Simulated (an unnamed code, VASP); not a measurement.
# Si2Ni: VASP beside the unnamed code, part 2 of 2

Aim: how closely do two programs agree when they are given the same cell, functional and k mesh? The structure shown is the end of the unnamed-code relaxation below.

VASP 6.6.1 and the unnamed code.

So far: Set-up; the unnamed code: relaxation, PBEsol; VASP: single point, PBEsol, pair 1; Side by side.

## (6) VASP: single point, PBEsol, pair 2

Level of this step: PBEsol, no spin polarisation; plane waves and PAW (Si, Ni) (VASP).

The same cell, functional, mesh and smearing now go to VASP, with its own data sets.

The input, INCAR:

```
SYSTEM = Si2Ni
PREC = Accurate
ENCUT = 600
EDIFF = 1E-06
NELM = 120
ISMEAR = 1
SIGMA = 0.2
LREAL = .FALSE.
ALGO = Normal
GGA = PS
NBANDS = 15
LASPH = .TRUE.
LORBIT = 11
LWAVE = .FALSE.
LCHARG = .FALSE.
ISIF = 2
GGA_COMPAT = .FALSE.
KPAR = 2
```

The input, POSCAR:

```
Si2Ni
1.0
    0.0000000000      2.6139498867      2.8094941650
    2.6139498867      0.0000000000      2.8094941650
    2.6139498867      2.6139498867      0.0000000000
Si Ni
2 1
Direct
    0.2500000000      0.2500000000      0.2500000000
    0.7500000000      0.7500000000      0.7500000000
    0.0000000000      0.0000000000      0.0000000000
```

The input, KPOINTS:

```
Automatic mesh
0
Gamma
16 16 16
0 0 0
```

Potentials, in the order of the species: Si and Ni (PBE family, release 64).

Run with:

```
mpirun -np 2 vasp_std
```

Numbers of over 12 decimals in the logs are rounded to 6 here.

The log of the run:

```text
[banner, memory and clock lines left out]
running    2 mpi-ranks, on    1 nodes
[...]
[... a notice as in an earlier step ...]

 LDA part: xc-table for (Slater+PW92), standard interpolation
 POSCAR, INCAR and KPOINTS ok, starting setup
[...]
entering main loop
       N       E                     dE             d eps       ncg     rms          rms(c)
DAV:   1     0.711288115260E+02    0.71129E+02   -0.86345E+03 10478   0.138E+03
DAV:   2    -0.172060135533E+02   -0.88335E+02   -0.81481E+02 11198   0.242E+02
DAV:   3    -0.211868736327E+02   -0.39809E+01   -0.38979E+01 13909   0.555E+01
DAV:   4    -0.212538291324E+02   -0.66955E-01   -0.66845E-01 12293   0.670E+00
[...]
DAV:  12    -0.189473848777E+02   -0.17110E-04   -0.42303E-05 13262   0.915E-02    0.241E-02
DAV:  13    -0.189473797606E+02    0.51172E-05   -0.14124E-05 14044   0.968E-02    0.533E-03
DAV:  14    -0.189473797449E+02    0.15613E-07   -0.12414E-06  8020   0.845E-03
   1 F= -.18947380E+02 E0= -.18947414E+02  d E =0.103231E-03
```

OUTCAR, selected parts (step 6):

```text
  Total        1.1715617      1.1715617      0.0133016      0.0000000      0.0000000     -0.0000000
  in kB       48.8903460     48.8903460      0.5550880      0.0000000      0.0000000     -0.0000000
  external PRESSURE =      32.7785933 kB  Pullay stress =       0.0000000 kB

 POSITION                                       TOTAL-FORCE (eV/Angst)
 -----------------------------------------------------------------------------------
      1.30697      1.30697      1.40475        -0.000000     -0.000000     -0.000000
      3.92092      3.92092      4.21424         0.000000      0.000000      0.000000
      0.00000      0.00000      0.00000        -0.000000     -0.000000      0.000000
 -----------------------------------------------------------------------------------
    total drift:                                0.000000     -0.000000      0.000000

  FREE ENERGIE OF THE ION-ELECTRON SYSTEM (eV)
  ---------------------------------------------------
  free  energy   TOTEN  =       -18.9473797449 eV

  energy  without entropy=      -18.9474829760  energy(sigma->0) =      -18.94741416

[... 1 part as in an earlier step ...]

[... 2 further parts left out ...]
[key lines of the parts left out:]
E-fermi :  10.7810
```

The run ends at a pressure of 3.28 GPa.

## (7) Differences

What differs besides the data sets and the points named for the pairs above, as far as they apply: the data sets hold 26 valence electrons in the unnamed code (on its PAW soft_1 files) and 18 in VASP. Total energies have different zeros and are not compared.

Both answers:

```csv
quantity,unnamed code,VASP,difference
pressure (GPa),3.28,3.28,0.00
```

## (8) the unnamed code: relaxation, PBEsol

This run makes the geometry at which the two programs are then compared. The cell compared in this pair holds 38.92 Å³, against 38.39 Å³ for the pair before.

The structure compared here is the end of the unnamed-code relaxation.

The input, input.yaml:

```yaml
crystal:
  lattice:
    - [0.0, 2.6678457607, 2.6947936977]
    - [2.6678457607, 0.0, 2.6947936977]
    - [2.6678457607, 2.6678457607, 0.0]
  atoms:
    - { symbol: Si, position: [0.25, 0.25, 0.25] }
    - { symbol: Si, position: [0.75, 0.75, 0.75] }
    - { symbol: Ni, position: [0.0, 0.0, 0.0] }
  conventional_axes: [[-1, 1, 1], [1, -1, 1], [1, 1, -1]]
kpoints:
  mp_grid: { grid: [16, 16, 16] }
hamiltonian:
  xc: pbesol
  pseudopotentials: { kind: paw, paw: { folder: soft_1 }, xc_functional: pbe }
scf:
  occupations: { method: methfessel_paxton, width: 0.2 }
output:
  forces: true
  stress: true
  eigenvalues: true
relax:
  adjacent_minimum: "off"
  f_tol: 0.001
  max_steps: 60
  cell: { stress_tol: 0.01, fix: [a, b, gamma] }
```

Run with:

```
dft run input.yaml --threads 4 --pin off --max-ram 10240MiB --backend cpu --events-out ev --progress --plain --runs-dir out
```

The log of the run:

```text
[...]
Crystal: 3 atoms, lattice volume = 38.360 Å³
Basis set: ecut = 420 eV, 733 PW (Γ), exchange–correlation on 54×54×54 points (8 copies of the dense FFT grid, shifted against one another)
Bands: 17, of which v1, the nominal top of the filled ones, is band 13 counted from 1 (12 counted from 0)
Symmetry: 16 space group operations
[...]
k-points: 349 of 4096
[...]
k-point 348: bands = [... 9 lower, 9.6564, 9.6564, 9.7801, 10.1948, 13.1010, 14.7764, 21.0749, 21.8553]
--- Relaxed structure (4 steps of the walk, 4 accepted, 1 SCFs on fresh bases) ---
[...]
cell:  # Å, volume = 38.9188 Å³
    - [0.0, 2.6678457607, 2.734058]
    - [2.6678457607, 0, 2.734058]
    - [2.6678457607, 2.6678457607, 0]
  atoms:
    - { symbol: Si, position: [0.25, 0.25, 0.25] }
    - { symbol: Si, position: [0.75, 0.75, 0.75] }
    - { symbol: Ni, position: [0, 0, 0] }
[key lines of the parts left out:]
SCF converged after 7 iterations
Free energy (F): -7049.322598 eV
Fermi energy:    13.378834 eV
P = ⅓ Tr σ = 0.9261 GPa (9.261 kbar)
```

Elapsed: 68 s, on 4 threads of Intel Xeon at 2.50GHz (Skylake/Cascade Lake), shared host; peak memory 0.54 GiB.

## (9) VASP: single point, PBEsol, pair 3

The same cell, functional, mesh and smearing now go to VASP, with its own data sets.

INCAR is that of step 6.

The input, POSCAR:

```
Si2Ni
1.0
    0.0000000000      2.6678457607      2.7340582632
    2.6678457607      0.0000000000      2.7340582632
    2.6678457607      2.6678457607      0.0000000000
Si Ni
2 1
Direct
    0.2500000000      0.2500000000      0.2500000000
    0.7500000000      0.7500000000      0.7500000000
    0.0000000000      0.0000000000      0.0000000000
```

KPOINTS is that of step 6.

Run with:

```
mpirun -np 2 vasp_std
```

The log of the run:

```text
[... set-up lines as in an earlier step ...]
 entering main loop
       N       E                     dE             d eps       ncg     rms          rms(c)
DAV:   1     0.709855467301E+02    0.70986E+02   -0.86281E+03 10526   0.138E+03
DAV:   2    -0.171511732416E+02   -0.88137E+02   -0.81198E+02 11079   0.241E+02
DAV:   3    -0.211994247305E+02   -0.40483E+01   -0.39595E+01 13756   0.560E+01
DAV:   4    -0.212686916334E+02   -0.69267E-01   -0.69165E-01 12425   0.680E+00
[...]
DAV:  12    -0.189775943428E+02   -0.18771E-04   -0.38668E-05 13042   0.720E-02    0.250E-02
DAV:  13    -0.189775887413E+02    0.56015E-05   -0.17045E-05 13835   0.106E-01    0.555E-03
DAV:  14    -0.189775886830E+02    0.58271E-07   -0.13728E-06  8223   0.107E-02
   1 F= -.18977589E+02 E0= -.18977551E+02  d E =-.111939E-03
```

From OUTCAR (step 9):

```text
  Total        0.3441982      0.3441982      0.0213643      0.0000000     -0.0000000      0.0000000
  in kB       14.1696795     14.1696795      0.8795102      0.0000000     -0.0000000      0.0000000
  external PRESSURE =       9.7396231 kB  Pullay stress =       0.0000000 kB

 POSITION                                       TOTAL-FORCE (eV/Angst)
 -----------------------------------------------------------------------------------
      1.33392      1.33392      1.36703         0.000000      0.000000     -0.000000
      4.00177      4.00177      4.10109        -0.000000     -0.000000      0.000000
      0.00000      0.00000      0.00000        -0.000000      0.000000      0.000000
 -----------------------------------------------------------------------------------
    total drift:                                0.000000     -0.000000      0.000000

  FREE ENERGIE OF THE ION-ELECTRON SYSTEM (eV)
  ---------------------------------------------------
  free  energy   TOTEN  =       -18.9775886830 eV

  energy  without entropy=      -18.9774767441  energy(sigma->0) =      -18.97755137

[... 1 part as in an earlier step ...]

[... 2 further parts left out ...]
[key lines of the parts left out:]
E-fermi :  10.5846
```

The run ends at a pressure of 0.97 GPa.

## (10) Comparison

What differs besides the data sets and the points named for the pairs above, as far as they apply: the data sets hold 26 valence electrons in the unnamed code (on its PAW soft_1 files) and 18 in VASP. Total energies have different zeros and are not compared.

Both answers:

```csv
quantity,unnamed code,VASP,difference
pressure (GPa),0.93,0.97,-0.05
```

## (11) What came out

```yaml
difference_in_pressure_single_point_pbesol_pair_1: 0.0054 GPa
difference_in_pressure_single_point_pbesol_pair_2: -1.0e-3 GPa
difference_in_pressure_single_point_pbesol_pair_3: -0.048 GPa
```

What this shows: The difference in pressure is -0.048 GPa (single point, PBEsol, pair 3), within the 1 GPa picked in this series as the mark of a large difference. The data sets hold unlike numbers of valence electrons (26 in the unnamed code and 18 in VASP), so part of the differences may come from the potentials. 5 further pairs of this series are not shown here. How closely two codes agree says nothing of how well the functional describes the real material.

[Lines on the potential files, build, host, timing and source positions are cut from VASP's logs without a mark.]

[Logs are printed without paths, hosts, clocks, repeated set-up lines and the standing remarks that a program may print on its own settings, such as how far it seeks lower states.]

[Hosts, paths, dates, database ids (printed as entryN), source tags and the programs' standing remarks are cut or masked in the printed files.]

[VASP runs that did not converge can be left out without a line of their own.]
